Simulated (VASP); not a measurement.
Input of a VASP 6.6.1 run:

Contents of INCAR:

```
  ALGO = Normal
  EDIFF = 1E-7
  ENCUT = 520
  ISIF = 2
  ISMEAR = 1
  LASPH = T
  LCHARG = F
  LREAL = F
  LWAVE = F
  NBANDS = 18
  NELM = 100
  PREC = Accurate
  SIGMA = 0.01
```

KPOINTS

```
k-points
0
Gamma
  10 10 10
```

Contents of POSCAR:

```
ZnAg
1.0
    3.1560000000      0.0000000000      0.0000000000
    0.0000000000      3.1560000000      0.0000000000
    0.0000000000      0.0000000000      3.1560000000
Zn Ag
1 1
Direct
    0.4550000000      0.4550000000      0.4550000000
    0.0450000000      0.0450000000      0.0450000000
```

Potentials or basis: VASP PAW LDA potentials, release 64 (Zn, Ag).

Run with:

```sh
$ cat potpaw_LDA.64/Zn/POTCAR potpaw_LDA.64/Ag/POTCAR > POTCAR
$ mpirun -np 1 vasp_std > vasp.out
```

Task: Estimate the largest force.

Result: 2.911 eV/Å.

Task: Predict the pressure.

Result: 3.8 GPa.

Task: What does it give for the band gap on the k mesh?

Result: Zero (an odd number of electrons rules out a gap without spin polarisation).

Stress tensor (GPa, compression positive):
```
3.82 8.55 8.55
8.55 3.82 8.55
8.55 8.55 3.82
```

Caveat: the cell stands under pressure; forces of over 1 eV/Å act on the atoms, so gaps and moduli don't describe the material at rest.

The LDA single point behind this (2 atoms in its input) took 15 s (wall time) on one MPI rank of Intel Xeon 6975P-C (Granite Rapids). The host was shared with other jobs.
